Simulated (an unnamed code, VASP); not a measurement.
# Cs16H15 (V_H) in two plane-wave programs, part 2 of 2

One calculation is typed for both programs; each brings its own data sets. How far apart do they land? The cell is taken from a series of runs on this material, whose earlier steps may have relaxed, scaled, displaced or heated it; both programs get it as it stands.

VASP 6.6.1 and the unnamed code.

So far. Step 2 (VASP: single point, HSE06): The run ends at a pressure of 2.36 GPa, with forces up to 0.026 eV/Å.

**3. The unnamed code: single point, HSE06**

Level of this step: the unnamed code beside VASP: Kohn-Sham DFT, plane waves, HSE06 (unnamed code).

The unnamed code runs on its default PAW (the set named soft_2) files.

The same cell, functional and mesh now go to the unnamed code.

input.yaml

```yaml
crystal:
  checkpoint: "../qm1.relax.run"
  host: checkpoint
total_charge: -1
basis:
  ecutwfc: 420
  xc_grid: 2
hamiltonian:
  xc: hse06
kpoints:
  mp_grid: { grid: [1, 1, 1] }
scf:
  occupations: { method: fixed }
  max_iter: 80
output:
  forces: true
  charged_corrections:
    epsilon: 3.3
    static_epsilon: 9.67
    defect_position: [0.5, 0.5, 0.5]
  eigenvalues: true
  eigenstates: { localisation: true }
  populations: true
checkpoint:
  read: "../qm1.relax.run"
  write: "../qm1.hyb.run"
  compress: false
  write_wavefunctions: false
  write_every: 100000
```

Run with:

```
$ dft run input.yaml --threads 4 --pin off --max-ram 9420MiB --backend cpu --events-out ev --progress --plain --runs-dir out
```

Numbers of over 12 decimals in the logs are rounded to 6 here.

What it wrote:

```text
Warning: checkpoint.read: hamiltonian.xc differs: saved pbesol, current hse06; the SCF iterates under this deck's functional from the saved state
crystal.checkpoint: the structure is that of <dir>, a `relax` run, at its step 3: its result, under pbesol at a charge of -1 e; 31 atoms read, 0 with a starting moment; this deck's functional is hse06; crystal.structure_sha256 for this input is
exact exchange: scf.exx.singularity resolves to wigner_seitz, which cuts the screened interaction at the faces of the exchange supercell's Wigner-Seitz cell, so that each pair interacts once, at the shortest of its separations (the periodic images that this leaves out come, for a point-like exchange hole, to about 0.004 eV on a filled level). The cut falls within the interaction's reach, and what an exchange supercel [...]
Engine: dft, aarch64-unknown-linux-gnu
Pseudopotentials: kind: paw
Pseudopotential: Cs, paw, valence charge 9, recommended cutoff 420 eV (normal), Cs.paw
Pseudopotential: H, paw, valence charge 1, recommended cutoff 420 eV (normal), H.paw
Functional definition: HSE06
  parameter a = 0.25
  parameter omega = 0.11/bohr
  exchange = pbe_x - a*pbe_x_sr(omega) + a*exact_x_sr(omega)
  correlation = pbe_c
davidson cushion auto → on  (no smearing: the cushion is to keep the highest requested band from converging to the state above it; pin scf.eigensolver.cushion to override)
Crystal: 31 atoms, lattice volume = 976.342 Å³
Basis set: ecut = 420 eV, 19141 PW (Γ), exchange–correlation on 150×150×150 points (8 copies of the dense FFT grid, shifted against one another)
Bands: 111, of which v1, the nominal top of the filled ones, is band 80 counted from 1 (79 counted from 0)
Symmetry: 1 space group operations
Space group: P1 (ITA 1), of the structure as read, at distance tolerance 9.9e-5 Å
k-points: 1
Non-local potential: Cs, projectors of the file, l = 0: 3, l = 1: 2, l = 2: 2, l = 3: 2
Non-local potential: H, projectors of the file, l = 0: 2, l = 1: 1
PAW form: soft (Blöchl's): semilocal exchange-correlation on the pseudo side does not see the compensation charge
PAW frozen core: Cs, regenerated for the run's functional, and the local potential with it (the file was generated under x = pbe(κ = 0.804, μ = 0.219515), c = pbe(β = 0.066725))
PAW one-centre angular grid: Cs, 194 points (default); XC on 96 Gauss nodes
PAW one-centre angular grid: H, 110 points (default); XC on 64 Gauss nodes
Initial density: read from a saved state, or passed on in memory by an earlier SCF of this step, an earlier step, the calling program or the single point that the run made first
Initial wavefunctions: pseudopotential atomic-orbital guess
Functional: x = pbe(κ = 0.804, μ = 0.219515), c = pbe(β = 0.066725), warm-up for x = pbe(κ = 0.804, μ = 0.219515) + 0.25 (exact − pbe) at short range (hse, ω = 0.207870 Å⁻¹), c = pbe(β = 0.066725); HSE06 as pw.x's `hse` composes it (authors' and Libxc's form: `xc: wpbeh`)
iter 1 solved again at ethr=1.35e-4 eV; its pass at ethr=1.00e-1 eV (dr2=2.15e-1 eV) is discarded
SCF iter   1: F=—  HF=-90966.942940 eV  |F-HF|=—  |Δ(HF+E_count)|=         —  Δρ=4.68e-3  dr2=2.27e-1  ethr=1.35e-4  ⟨swp⟩=18.0  Hψ=1115  notcnv=0  reapply=1
preconditioner: auto → none  [insulator: Δε(μ)=0.464 eV  Ē_g=10.142 eV  n_scr=140 (ndim 8)  ℏωp=13.4 eV  f_vac=0.005]
iter 2 solved again at ethr=3.64e-6 eV; its pass at ethr=1.35e-4 eV (dr2=5.82e-3 eV) is discarded
SCF iter   2: F=—  HF=-90966.874764 eV  |F-HF|=—  |Δ(HF+E_count)|=   6.82e-2  Δρ=8.26e-4  dr2=6.06e-3  ethr=3.64e-6  ⟨swp⟩=14.0  Hψ=640  notcnv=0
SCF iter   3: F=—  HF=-90966.874221 eV  |F-HF|=—  |Δ(HF+E_count)|=   5.43e-4  Δρ=2.23e-4  dr2=7.79e-4  ethr=3.64e-6  ⟨swp⟩=4.0  Hψ=293  notcnv=0
SCF iter   4: F=—  HF=-90966.874322 eV  |F-HF|=—  |Δ(HF+E_count)|=   1.02e-4  Δρ=9.41e-5  dr2=3.12e-4  ethr=4.87e-7  ⟨swp⟩=6.0  Hψ=336  notcnv=0
[...]
Initial wavefunctions: those handed on with the density
Functional: x = pbe(κ = 0.804, μ = 0.219515) + 0.25 (exact − pbe) at short range (hse, ω = 0.207870 Å⁻¹), c = pbe(β = 0.066725); HSE06 as pw.x's `hse` composes it (authors' and Libxc's form: `xc: wpbeh`)
Exchange kernel: α = 0.2500, screened, ω = 0.2079 Å⁻¹, Wigner–Seitz truncation, v(0) = 915.2588 eV·Å³, q-mesh 1×1×1, nearest image of the exchange supercell L = 10.82 Å, pair-density grid 40×40×40, without the augmentation charges, whose exchange is taken in its separable form (sized by the pseudopotential files, 60×60×60 at the most)
Frozen-core exchange: fock
SCF iter   1: F=—  HF=-91047.033700 eV  |F-HF|=—  |Δ(HF+E_count)|=         —  Δρ=1.41e-3  dr2=2.70e-2  ethr=2.88e-8  ⟨swp⟩=15.0  Hψ=986  notcnv=0
preconditioner: auto → none  [insulator: Δε(μ)=0.847 eV  Ē_g=11.482 eV  n_scr=140 (ndim 8)  ℏωp=13.4 eV  f_vac=0.008]
SCF iter   2: F=—  HF=-91047.030385 eV  |F-HF|=—  |Δ(HF+E_count)|=   3.32e-3  Δρ=7.03e-4  dr2=4.73e-3  ethr=2.88e-8  ⟨swp⟩=9.0  Hψ=654  notcnv=0
SCF iter   3: F=—  HF=-91047.053119 eV  |F-HF|=—  |Δ(HF+E_count)|=   2.27e-2  Δρ=4.07e-4  dr2=2.54e-3  ethr=2.88e-8  ⟨swp⟩=8.0  Hψ=597  notcnv=0
SCF iter   4: F=—  HF=-91047.052960 eV  |F-HF|=—  |Δ(HF+E_count)|=   1.59e-4  Δρ=1.04e-4  dr2=2.12e-4  ethr=2.88e-8  ⟨swp⟩=6.0  Hψ=442  notcnv=0
[...]
Frozen-core exchange: fock
SCF iter   1: F=—  HF=-91047.053393 eV  |F-HF|=—  |Δ(HF+E_count)|=         —  Δρ=1.16e-5  dr2=3.26e-6  ethr=6.97e-8  ⟨swp⟩=2.0  Hψ=245  notcnv=0
preconditioner: auto → none  [insulator: Δε(μ)=0.814 eV  Ē_g=11.507 eV  n_scr=140 (ndim 8)  ℏωp=13.4 eV  f_vac=0.010]
SCF iter   2: F=—  HF=-91047.053393 eV  |F-HF|=—  |Δ(HF+E_count)|=   2.16e-7  Δρ=5.51e-6  dr2=5.85e-7  ethr=1.71e-9  ⟨swp⟩=6.0  Hψ=371  notcnv=0
SCF iter   3: F=—  HF=-91047.053393 eV  |F-HF|=—  |Δ(HF+E_count)|=   7.16e-7  Δρ=3.44e-6  dr2=3.98e-7  ethr=2.20e-10  ⟨swp⟩=6.0  Hψ=336  notcnv=0
SCF iter   4: F=—  HF=-91047.053393 eV  |F-HF|=—  |Δ(HF+E_count)|=   6.58e-8  Δρ=1.42e-6  dr2=5.38e-8  ethr=2.20e-10  ⟨swp⟩=5.0  Hψ=299  notcnv=0
SCF iter   5: F=—  HF=-91047.053393 eV  |F-HF|=—  |Δ(HF+E_count)|=  4.37e-10  Δρ=8.72e-7  dr2=1.02e-8  ethr=3.28e-11  ⟨swp⟩=6.0  Hψ=315  notcnv=0
SCF iter   6: F=-91047.053393 eV  HF=-91047.053393 eV  |F-HF|=2.91e-11  |Δ(HF+E_count)|=   2.36e-9  Δρ=1.36e-7  dr2=1.83e-10  ethr=5.56e-12  ⟨swp⟩=6.0  Hψ=316  notcnv=0
SCF 3 converged in 6 iterations: F = -91047.053393 eV  dr2 = 1.83e-10
  Residual-converged pass: ⟨swp⟩=3.0  Hψ=279  notcnv=0  max |occ|·‖R‖ = 1.6e-6 eV (tolerance 1.7e-6 eV)  dr2=1.75e-10  dr2_onsite=4.72e-12  max |Δocc| = 0.0e0
hybrid outer 2: dexx = +9.556e-7 eV, tail = 1.28e-9 eV, Δε = 8.44e-4 eV (about 7.57e-6 eV left of the loop's levels), ΔF = 3.98e-3 eV/Å (tail 1.37e-4)
hybrid SCF converged: 2 outer / 12 inner (+5 warm-up), last move |dexx| = 9.56e-7 eV, tail = 1.28e-9 eV
Stability not checked: this state was not tested for a lower state beside it, because the functional holds exact exchange (a hybrid, or Hartree-Fock), whose exchange loop this test does not read (fock_operator; see scf.lower_state_search)
Free energy (F): -91047.053393 eV
Frozen-core exchange: fock
Harris-Foulkes:  -91047.053393 eV  (|F-HF|=2.91e-11)
Internal energy: -91047.053393 eV  (E = F + TS)
E sigma→0 (E₀):  -91047.053393 eV
Fermi energy:    6.272125 eV
--- Per-component energies (eV) ---
  E_band       = -1089.508713
  E_kinetic    = 2495.075137
  E_local      = -4097.604003  (includes V_loc(G=0)·N_el)
  E_nonlocal   = 503.919845
  E_hartree    = 1381.521246
  E_xc         = -2360.587218
  E_vxc        = -1782.680738  (∫ρ·V_xc dr)
  E_exx        = -283.591053  (= α·E_x^exact, valence–valence)
  E_paw        = -81449.010686  (= ΣΔE_a)
  E_vpaw       = -404.062530  (= ΣTr[D̂ρ^β])
  E_aug_tail   = -0.016293  (compensation charges beyond the density's cutoff)
  E_ewald      = -7234.235550
  E_core_change = -2.524811  (= ΣΔE_core)
  E_smearing   = -0.000000  (= −TS)
  E_closure    = -0.000006  (closes the sum)
  E_deformation_potential = -10.668931  (in the stress; not in F)
  Σ components = -91047.053393   (vs F -91047.053393, Δ=0.00e0)
--- Forces (eV/Å), atoms counted from 1 ---
  atom   1  Cs    -0.00152706    -0.00329126     0.00269592
  atom   2  Cs    -0.00225552     0.00313157    -0.00329297
  atom   3  Cs     0.00183573    -0.00049259     0.00012942
  atom   4  Cs     0.00096973     0.00368843    -0.00097857
  atom   5  Cs    -0.00272135    -0.00186267    -0.00052720
  atom   6  Cs     0.00168495    -0.00302934     0.02200078
  atom   7  Cs    -0.00065207     0.01827083     0.00318806
  atom   8  Cs    -0.00361979     0.00015162     0.00288981
  atom   9  Cs     0.00247360     0.00382241    -0.00363740
  atom  10  Cs     0.01759783     0.00257016    -0.00218140
  atom  11  Cs     0.00109817     0.00186144    -0.00140737
  atom  12  Cs    -0.01895725     0.00205615    -0.00115588
  atom  13  Cs    -0.00125599     0.00032861    -0.00228323
  atom  14  Cs    -0.00521070    -0.00218844     0.00070555
  atom  15  Cs     0.00208883    -0.02097263    -0.00100202
  atom  16  Cs    -0.00255740     0.00157508    -0.01965022
  atom  17  H      0.00182621    -0.00085339     0.00188791
  atom  18  H     -0.00035292    -0.00847068    -0.00914058
  atom  19  H     -0.00091949    -0.00040640     0.00158839
  atom  20  H     -0.00257835     0.00734164     0.00934620
  atom  21  H     -0.01070182    -0.00089509    -0.01130849
  atom  22  H     -0.00790923    -0.00553902     0.00169759
  atom  23  H      0.01117510     0.00169398    -0.00725224
  atom  24  H      0.01037989    -0.00888308    -0.00149966
  atom  25  H      0.00388460     0.00200962     0.00088053
  atom  26  H     -0.00165778     0.00648707    -0.00655515
  atom  27  H      0.00017562    -0.00930566     0.00575586
  atom  28  H      0.01136165    -0.00095159     0.01053021
  atom  29  H     -0.00808373     0.00604384    -0.00072146
  atom  30  H     -0.00585177    -0.00116540     0.01166459
  atom  31  H      0.01026073     0.00727552    -0.00236403
  max |Σ_I F_I| component: 2.96e-6 eV/Å
--- Charged-cell corrections in eV (Makov–Payne, q = -1.000 e, ε = 3.300 of the electrons, 9.670 with the ions) ---
  F (periodic)     = -91047.053393  (uncorrected; the corrections below are reported, never added to it)
  E_corr1          = +0.635244  (monopole, q²α_M/2εL)
  F Makov-Payne    = n/a  (the rows are of the electrons' constant alone; dft place-levels tells what screens the charge)
  no potential alignment in this run, which stands beside a crystal: run the host's input off dft write-host-input, and read the two finished runs by dft place-levels (neither reads a slab, a wire or a sheet, whose cell leaves a vacuum)
--- Band table (eV) ---
  k-point 0: bands = [... 76 lower, 2.5800, 2.5807, 2.5809, 6.2721, 7.0860, 7.0862, 7.0864, 7.2357, ... 27 higher]
--- Löwdin populations: 31 sites ---
  site symbol       q [e]
     0     Cs      8.3236
     1     Cs      8.3793
     2     Cs      8.3233
     3     Cs      8.3818
     4     Cs      8.3780
     5     Cs      8.4955
     6     Cs      8.4950
     7     Cs      8.3809
     8     Cs      8.3234
     9     Cs      8.4963
    10     Cs      8.3232
    11     Cs      8.4946
    12     Cs      8.3827
    13     Cs      8.3796
    14     Cs      8.4960
    15     Cs      8.4933
    16      H      1.6341
    17      H      1.6236
    18      H      1.6343
    19      H      1.6236
    20      H      1.6235
    21      H      1.6238
    22      H      1.6234
    23      H      1.6235
    24      H      1.6341
    25      H      1.6237
    26      H      1.6232
    27      H      1.6235
    28      H      1.6236
    29      H      1.6235
    30      H      1.6233
  spilling = 0.006682 (of n_electrons = 160.000000)
```

Elapsed: 38 s, on 4 threads of Arm Neoverse V1, shared host; peak memory 1.3 GiB.

Reading the cycles: dr2 is the Hartree energy of the density residual (eV), the measure of convergence; HF is the Harris–Foulkes estimate of the energy, which meets the free energy F at convergence.

**4. Comparison**

Known differences besides the potentials themselves: exact exchange at q = 0 is treated differently, which shows on coarse meshes; VASP keeps PBE cores, the unnamed code makes them for the functional; fixed occupations in the unnamed code, narrow Gaussian smearing in VASP; the cutoff is 420 eV in the unnamed code and 400 eV in VASP (PREC = Accurate, projectors in real space); VASP takes a coarser grid for exact exchange (PRECFOCK = Fast). Total energies have different zeros and are not compared.

The two programs side by side:

| quantity | unnamed code | VASP | difference |
| --- | --- | --- | --- |
| gap on the k mesh (eV) | 0.814 | 0.835 | -0.021 |

The largest component of a force difference here is 6 meV/Å. A gap on the mesh is an upper bound, since the band edges may lie between its points. The cell carries a charge of -1 e against a uniform background, so its pressure also hangs on how the neutralising background is counted, and in a defect's cell a gap may be the spacing between its levels.

**5. Summary of results**

| Quantity | Value |
| --- | --- |
| difference in gap on the k mesh (single point, HSE06) | -0.021 eV |

The difference in gap on the k mesh is -0.021 eV (single point, HSE06), within the 0.08 eV picked in this series as the mark of a large difference. Such differences can come from data sets, numerical settings and the points named under the comparisons, not from the functional's error against experiment.

[Lines on the potential files, build, host, timing and source positions are cut from VASP's logs without a mark.]

[Logs are printed without paths, hosts, clocks, repeated set-up lines and the standing remarks that a program may print on its own settings, such as how far it seeks lower states.]

[Hosts, paths, dates, database ids (printed as entryN), source tags and the programs' standing remarks are cut or masked in the printed files.]

[VASP runs that did not converge can be left out without a line of their own.]
